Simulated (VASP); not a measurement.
# CsGdS2 (R-3m) in VASP: single point with LDA

Aim: the single point of CsGdS2 with LDA.

Program: VASP 6.6.1. These are calculated values, not measurements. Logs are shortened: lines on timing, memory, paths and dates and some standing lists are left out, and cuts for length are marked.

## (1) The cell of the first run

Symmetry: R-3m, No. 166, trigonal system. The conventional cell has a = 4.185 Å, b = 4.185 Å, c = 24.435 Å, α = 90.00°, β = 90.00°, γ = 120.00°. Within 4.5 Å of Cs (site symmetry -3m) lie 6 S at 3.43 Å and 6 Cs at 4.18 Å. Gd (site symmetry -3m) has 6 S at 2.92 Å within 3.8 Å. S (site symmetry 3m) has 3 Gd at 2.92 Å and 3 Cs at 3.43 Å within 3.8 Å.

## (2) Single point, LDA, collinear spin, ferromagnetic start (30.88 Å³/atom)

The input, INCAR:

```
SYSTEM = CsGdS2
PREC     = Accurate       ! precision mode
ENCUT    = 520            ! plane-wave cutoff, eV
EDIFF    = 1E-6           ! SCF threshold, eV
ISMEAR   = -1             ! smearing method
SIGMA    = 0.05           ! smearing width, eV
LREAL    = .False.        ! projectors in reciprocal space
LASPH    = .True.         ! aspherical terms in the spheres
NELM     = 150            ! most SCF steps
ALGO     = Normal         ! electronic algorithm
ISIF     = 2              ! what is computed and relaxed
LWAVE    = .False.        ! write WAVECAR
LCHARG   = .True.         ! write CHGCAR
ISPIN    = 2              ! spin polarisation
MAGMOM   = 0 7 0 0        ! initial moments
LORBIT   = 11             ! projections on sites
LMAXMIX  = 6              ! l up to which the mixer works
GGA      = CA             ! functional
LVHAR    = .True.       
NBANDS   = 32             ! bands
KPAR     = 4
```

The input, KPOINTS:

```
Automatic mesh
0
Gamma
  10 10 10
  0 0 0
```

The input, POSCAR:

```
CsGdS2
1.0
    2.0923738681      1.2080326160      8.1449938450
   -2.0923738681      1.2080326160      8.1449938450
    0.0000000000     -2.4160652319      8.1449938450
Cs Gd S
1 1 2
Direct
    0.0000000000      0.0000000000      0.0000000000
    0.5000000000      0.5000000000      0.5000000000
    0.2336000000      0.2336000000      0.2336000000
    0.7664000000      0.7664000000      0.7664000000
```

Potentials or basis: VASP PAW PBE potentials, release 64 (Cs_sv, Gd, S).

Run with:

```sh
$ cat potpaw_PBE.64/Cs_sv/POTCAR potpaw_PBE.64/Gd/POTCAR potpaw_PBE.64/S/POTCAR > POTCAR
$ mpirun -np 4 vasp_std > vasp.out
```

OUTCAR:

```text
SYSTEM = CsGdS2
   PREC = Accurate
   ENCUT = 520
   EDIFF = 1E-6
   ISMEAR = -1
   LREAL = .False.
   LASPH = .True.
   NELM = 150
   ISIF = 2
   ISPIN = 2
   LORBIT = 11
   GGA = CA

 ion  position               nearest neighbor table
   1  0.000  0.000  0.000-
   2  0.500  0.500  0.500-   3 2.92   4 2.92   3 2.92   3 2.92   4 2.92   4 2.92
   3  0.234  0.234  0.234-   2 2.92   2 2.92   2 2.92
   4  0.766  0.766  0.766-   2 2.92   2 2.92   2 2.92

  LATTYP: Found a trigonal (rhomboedric) cell.
 ALAT       =     8.4957810671
 COS(alpha) =     0.8786885075

  Lattice vectors:

 A1 = (   2.0923738681,   1.2080326160,   8.1449938450)
 A2 = (  -2.0923738681,   1.2080326160,   8.1449938450)
 A3 = (   0.0000000000,  -2.4160652319,   8.1449938450)

Analysis of symmetry for initial positions (statically):
=====================================================================
 Subroutine PRICEL returns:
 Original cell was already a primitive cell.

 Routine SETGRP: Setting up the symmetry group for a
 trigonal (rhombohedral) supercell.

 Subroutine GETGRP returns: Found 12 space group operations
 (whereof 12 operations were pure point group operations)
 out of a pool of 12 trial point group operations.

The static configuration has the point symmetry D_3d.

Analysis of symmetry for dynamics (positions and initial velocities):
=====================================================================
 Subroutine PRICEL returns:
 Original cell was already a primitive cell.

 Routine SETGRP: Setting up the symmetry group for a
 trigonal (rhombohedral) supercell.

 Subroutine GETGRP returns: Found 12 space group operations
 (whereof 12 operations were pure point group operations)
 out of a pool of 12 trial point group operations.

The dynamic configuration has the point symmetry D_3d.

Analysis of structural, dynamic, and magnetic symmetry:
=====================================================================
 Subroutine PRICEL returns:
 Original cell was already a primitive cell.

 Routine SETGRP: Setting up the symmetry group for a
 trigonal (rhombohedral) supercell.

 Subroutine GETGRP returns: Found 12 space group operations
 (whereof 12 operations were pure point group operations)
 out of a pool of 12 trial point group operations.

The overall configuration has the point symmetry D_3d.

 Subroutine INISYM returns: Found 12 space group operations
 (whereof 12 operations are pure point group operations),
 and found     1 'primitive' translations

----------------------------------------------------------------------------------------

                                     Primitive cell

  volume of cell :     123.5264

  direct lattice vectors                    reciprocal lattice vectors
     2.092373868  1.208032616  8.144993845     0.238963030  0.137965370  0.040924934
    -2.092373868  1.208032616  8.144993845    -0.238963030  0.137965370  0.040924934
     0.000000000 -2.416065232  8.144993845     0.000000000 -0.275930740  0.040924934

  length of vectors
     8.495781067  8.495781067  8.495781067     0.278949141  0.278949141  0.278949141

  position of ions in fractional coordinates (direct lattice)
     0.000000000  0.000000000  0.000000000
     0.500000000  0.500000000  0.500000000
     0.233600000  0.233600000  0.233600000
     0.766400000  0.766400000  0.766400000

  ion indices of the primitive-cell ions
   primitive index   ion index
                 1           1
                 2           2
                 3           3
                 4           4

----------------------------------------------------------------------------------------

 KPOINTS: Automatic mesh

Automatic generation of k-mesh.
 Grid dimensions read from file:
 generate k-points for:   10   10   10

 Generating k-lattice:

  Cartesian coordinates                     Fractional coordinates (reciprocal lattice)
     0.023896303  0.013796537  0.004092493     0.100000000  0.000000000 -0.000000000
    -0.023896303  0.013796537  0.004092493     0.000000000  0.100000000 -0.000000000
     0.000000000 -0.027593074  0.004092493    -0.000000000 -0.000000000  0.100000000

  Length of vectors
     0.027894914  0.027894914  0.027894914

  Shift w.r.t. Gamma in fractional coordinates (k-lattice)
     0.000000000  0.000000000  0.000000000

 Subroutine IBZKPT returns following result:
 ===========================================

 Found    116 irreducible k-points:

 Following reciprocal coordinates:
            Coordinates               Weight
  0.000000  0.000000  0.000000      1.000000
  0.100000  0.000000  0.000000      6.000000
  0.200000  0.000000  0.000000      6.000000
  0.300000  0.000000  0.000000      6.000000
  0.400000  0.000000  0.000000      6.000000
  0.500000  0.000000  0.000000      3.000000
[... 16 lines left out ...]
  0.300000  0.300000  0.000000      6.000000
  0.400000  0.300000  0.000000     12.000000
 [... further k-points ...]
   k-points           NKPTS =    116   k-points in BZ     NKDIM =    116   number of bands    NBANDS=     32
   number of dos      NEDOS =    301   number of ions     NIONS =      4
   total plane-waves  NPLWV = 262144
   dimension x,y,z NGX =    64 NGY =   64 NGZ =   64
   dimension x,y,z NGXF=   128 NGYF=  128 NGZF=  128
   ions per type =               1   1   2
   NGX,Y,Z   is equivalent  to a cutoff of  12.52, 12.52, 12.52 a.u.
   NGXF,Y,Z  is equivalent  to a cutoff of  25.05, 25.05, 25.05 a.u.
 SYSTEM =  CsGdS2
   PREC   = accura    normal or accurate (medium, high low for compatibility)
   ISTART =      0    job   : 0-new  1-cont  2-samecut
   ICHARG =      2    charge: 1-file 2-atom 10-const
   ISPIN  =      2    spin polarized calculation?
   LNONCOLLINEAR =      F non collinear calculations
   LSORBIT =      F    spin-orbit coupling
   LASPH  =      T    aspherical Exc in radial PAW
   ENCUT  =  520.0 eV  38.22 Ry    6.18 a.u.  15.80 15.80 15.80*2*pi/ulx,y,z
   NELM   =    150;   NELMIN=  2; NELMDL= -5     # of ELM steps
   EDIFF  = 0.1E-05   stopping-criterion for ELM
   LREAL  =      F    real-space projection
[... 7 lines left out ...]
   TEBEG  =    0.0;   TEEND  =   0.0 temperature during run
   PSTRESS=    0.0 pullay stress
   NELECT =      39.0000    total number of electrons
   NUPDOWN=      -1.0000    fix difference up-down
   EMIN   =  10.00;   EMAX   =-10.00  energy-range for DOS
   EFERMI =   0.00;   METHOD = LEGACY
   ISMEAR =    -1;   SIGMA  =   0.05  broadening in eV -4-tet -1-fermi 0-gaus
   EFERMI_NEDOS =   21; number of points for ismear=-14 and -15
   IALGO  =     38    algorithm
   IMIX   =      4    mixing-type and parameters
     AMIX     =   0.40;   BMIX     =  1.00
     AMIX_MAG =   1.60;   BMIX_MAG =  1.00
  volume/ion in A,a.u.               =      30.88       208.40
  Fermi-wavevector in a.u.,A,eV,Ry     =   1.114747  2.106567 16.907433  1.242661
  Thomas-Fermi vector in A             =   2.251345
   LORBIT       =     11    0 simple, 1 ext, 2 COOP (PROOUT), +10 PAW based schemes
   GGA     = CA    functional components
   LHFCALC =     F    Hartree Fock is set to
   AEXX    =    0.0000 exact exchange contribution
   IVDW    =     0    specifies the selected vdW correction
   LEPSILON=     F    determine dielectric tensor
   LRPA    =     F    only Hartree local field effects (RPA)
 spin polarized calculation
  energy-cutoff  :      520.00
  volume of cell :      123.53
 maximum number of plane-waves:      3354
   NGX = 31   NGY = 31   NGZ = 31

 number of electron      39.0000001 magnetization       7.0001475

 Free energy of the ion-electron system (eV)
  ---------------------------------------------------
  ext. energy  EPLUGINS =         0.00000000
  ---------------------------------------------------
  free energy    TOTEN  =       -29.35636802 eV

  energy without entropy =      -29.35636584  energy(sigma->0) =      -29.35636693

 E-fermi :   1.9858     XC(G=0):  -9.2848

 val. band max:        1.5383676250   @ k =   0.0000   0.0000   0.0000
 cond. band min:       2.6691535874   @ k =   0.5000   0.5000   0.5000
 fundamental gap:      1.1307859623
 Fermi energy:         1.9857923303

 spin component 1

 k-point     1 :       0.0000    0.0000    0.0000
  band No.  band energies     occupation
      1     -42.3701      1.00000
      2     -19.9204      1.00000
      3     -19.8101      1.00000
      4     -19.8101      1.00000
      5     -19.1669      1.00000
      6      -9.4445      1.00000
[... 23 lines left out ...]
     30       6.5471      0.00000
     31       6.8609      0.00000
[... 751 lines left out ...]
      1     -42.3653      1.00000
      2     -19.9329      1.00000
      3     -19.8900      1.00000
      4     -19.8446      1.00000
      5     -19.0556      1.00000
      6      -9.1607      1.00000
[... 23 lines left out ...]
     30       7.4115      0.00000
     31       8.0045      0.00000

 [... further k-points ...]

 spin component 2

 k-point     1 :       0.0000    0.0000    0.0000
  band No.  band energies     occupation
      1     -39.5317      1.00000
      2     -19.1666      1.00000
      3     -17.8877      1.00000
      4     -17.7342      1.00000
      5     -17.7342      1.00000
      6      -9.4109      1.00000
[... 23 lines left out ...]
     30       6.7805      0.00000
     31       7.0649      0.00000
[... 751 lines left out ...]
      1     -39.5251      1.00000
      2     -19.0557      1.00000
      3     -17.9071      1.00000
      4     -17.8387      1.00000
      5     -17.7807      1.00000
      6      -9.1207      1.00000
[... 23 lines left out ...]
     30       7.6773      0.00000
     31       8.3312      0.00000

 [... further k-points ...]

 [bands above 31 left out]

------------------------ aborting loop because EDIFF is reached ----------------------------------------

  FORCE on cell =-STRESS in cart. coord.  units (eV):
  Direction    XX          YY          ZZ          XY          YZ          ZX
  --------------------------------------------------------------------------------------
  -------------------------------------------------------------------------------------
  Total       -4.2635930     -4.2635930     -5.0801678      0.0000000     -0.0000000      0.0000000
  in kB      -55.3001577    -55.3001577    -65.8913921      0.0000000     -0.0000000      0.0000000
  external PRESSURE =     -58.8305691 kB  Pullay stress =       0.0000000 kB

 VOLUME and BASIS-vectors are now :
 -----------------------------------------------------------------------------
  energy-cutoff  :      520.00
  volume of cell :      123.53
      direct lattice vectors                 reciprocal lattice vectors
     2.092373868  1.208032616  8.144993845     0.238963030  0.137965370  0.040924934
    -2.092373868  1.208032616  8.144993845    -0.238963030  0.137965370  0.040924934
     0.000000000 -2.416065232  8.144993845     0.000000000 -0.275930740  0.040924934

 POSITION                                       TOTAL-FORCE (eV/Angst)
 -----------------------------------------------------------------------------------
      0.00000      0.00000      0.00000        -0.000000     -0.000000     -0.000000
      0.00000      0.00000     12.21749         0.000000     -0.000000      0.000000
      0.00000      0.00000      5.70801        -0.000000     -0.000000     -1.268013
      0.00000      0.00000     18.72697        -0.000000      0.000000      1.268013
 -----------------------------------------------------------------------------------
    total drift:                                0.000000      0.000000      0.000000

  FREE ENERGIE OF THE ION-ELECTRON SYSTEM (eV)
  ---------------------------------------------------
  free  energy   TOTEN  =       -29.3563680229 eV

  energy  without entropy=      -29.3563658364  energy(sigma->0) =      -29.35636693

 total charge

# of ion       s       p       d       f       tot
--------------------------------------------------
    1        1.888   4.656   0.052   0.000   6.595
    2        2.019   5.587   0.397   7.040  15.044
    3        1.317   2.366   0.000   0.000   3.683
    4        1.317   2.366   0.000   0.000   3.683
--------------------------------------------------
tot          6.540  14.975   0.450   7.040  29.005

 magnetization (x)

# of ion       s       p       d       f       tot
--------------------------------------------------
    1       -0.000  -0.000   0.000   0.000   0.000
    2       -0.002  -0.061   0.048   6.787   6.771
    3       -0.001  -0.001   0.000   0.000  -0.002
    4       -0.001  -0.001   0.000   0.000  -0.002
--------------------------------------------------
tot         -0.004  -0.062   0.048   6.787   6.768
```

Run time: 27 min. Hardware: 4 MPI ranks of Intel Xeon 6975P-C (Granite Rapids), shared host; peak memory 1.1 GiB.

What came out:

| Item | Value |
| --- | --- |
| Free energy | -29.3564 eV |
| Pressure | -5.9 GPa |
| Largest force | 1.268 eV/Å |
| Band gap on the k mesh | 1.13 eV (least direct gap 1.14 eV) |
| Net moment | 7.00 μB per cell |
| Site moments | Cs +0.00; Gd +6.77; S -0.00 μB |
| Valence electrons inside the program's atomic spheres | Cs 6.59; Gd 15.04; S 3.68 |

Forces in eV/Å, atoms in the order of the input:
```
Cs   0.000  0.000  0.000
Gd   0.000  0.000  0.000
S    0.000  0.000 -1.268
S    0.000  0.000  1.268
```

Stress tensor (GPa, compression positive):
```
-5.53  0.00  0.00
 0.00 -5.53  0.00
 0.00  0.00 -6.59
```

Levels at points of the mesh, in eV from the valence-band top:
Spin up:
```
           k point  band 19  band 20  band 21  band 22  band 23  band 24  band 25  band 26  band 27  band 28
(0.00, 0.00, 0.00)    -1.40    -1.40    -0.16     0.00     0.00     2.73     3.08     3.08     3.13     4.63
(0.50, 0.00, 0.00)    -1.96    -1.24    -1.17    -1.12    -0.69     2.17     3.44     4.63     4.71     5.32
(0.50, 0.50, 0.00)    -1.70    -1.47    -1.39    -0.56    -0.50     1.73     4.23     4.68     4.68     5.33
(0.50, 0.50, 0.50)    -1.33    -1.33    -0.91    -0.13    -0.13     3.11     3.13     3.13     3.59     4.86
```
Spin down:
| k point | band 12 | band 13 | band 14 | band 15 | band 16 | band 17 | band 18 | band 19 | band 20 | band 21 |
| --- | --- | --- | --- | --- | --- | --- | --- | --- | --- | --- |
| (0.00, 0.00, 0.00) | -1.26 | -1.26 | -0.44 | -0.31 | -0.31 | 1.14 | 1.21 | 1.21 | 1.27 | 1.50 |
| (0.50, 0.00, 0.00) | -1.85 | -1.19 | -1.11 | -1.07 | -0.79 | 1.16 | 1.17 | 1.20 | 1.21 | 1.23 |
| (0.50, 0.50, 0.00) | -1.61 | -1.36 | -1.28 | -0.66 | -0.61 | 1.17 | 1.17 | 1.21 | 1.21 | 1.23 |
| (0.50, 0.50, 0.50) | -1.20 | -1.20 | -1.13 | -0.41 | -0.41 | 1.13 | 1.21 | 1.21 | 1.27 | 1.38 |

Caveat: the cell stands under tension; the PAW data sets were made with another functional, which shifts forces and pressure a little; spin-orbit coupling is left out, which moves the levels of the heavy elements; a cell with one magnetic atom can't hold antiferromagnetic order, which such compounds often take; semilocal functionals describe open f shells poorly, which spoils levels, moments and volumes. The state reached can hang on the start; a lower one may exist.
